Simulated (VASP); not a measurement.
YHg, 2 atoms in the cell. Symmetry: Pm-3m, No. 221, cubic system. The conventional cell has a = 3.690 Å, b = 3.690 Å, c = 3.690 Å, α = 90.00°, β = 90.00°, γ = 90.00°. Y (site symmetry m-3m) is surrounded by 8 Hg at 3.20 Å. Around Hg (site symmetry m-3m) lie 8 Y at 3.20 Å. 

```yaml
Program: VASP 6.6.1
Task: single point
Functional: PBE
Potentials_or_basis: VASP PAW PBE potentials, release 64 (Y_sv, Hg)
Cutoff: 520 eV
k_mesh: 12 × 12 × 12
Occupations: gaussian, width 0.1 eV
Spin: no spin polarisation
Dipole_correction: no
Further_INCAR_settings: ALGO = Normal; EDIFF = 1e-07; NBANDS = 18
```

Potentials or basis: VASP PAW PBE potentials, release 64 (Y_sv, Hg).

The run is started by

```bash
$ cat potpaw_PBE.64/Y_sv/POTCAR potpaw_PBE.64/Hg/POTCAR > POTCAR
$ mpirun -np 1 vasp_std > vasp.out
```

Hardware: 1 thread of Intel(R) Xeon(R) 6975P-C (Granite Rapids), on a shared host.

Q: Estimate the wall time of this run.

A: It took 25 s on 1 thread of Intel(R) Xeon(R) 6975P-C (Granite Rapids), on a shared host, peak memory 0.23 GiB. Counts: scf iterations 14, k points 84.
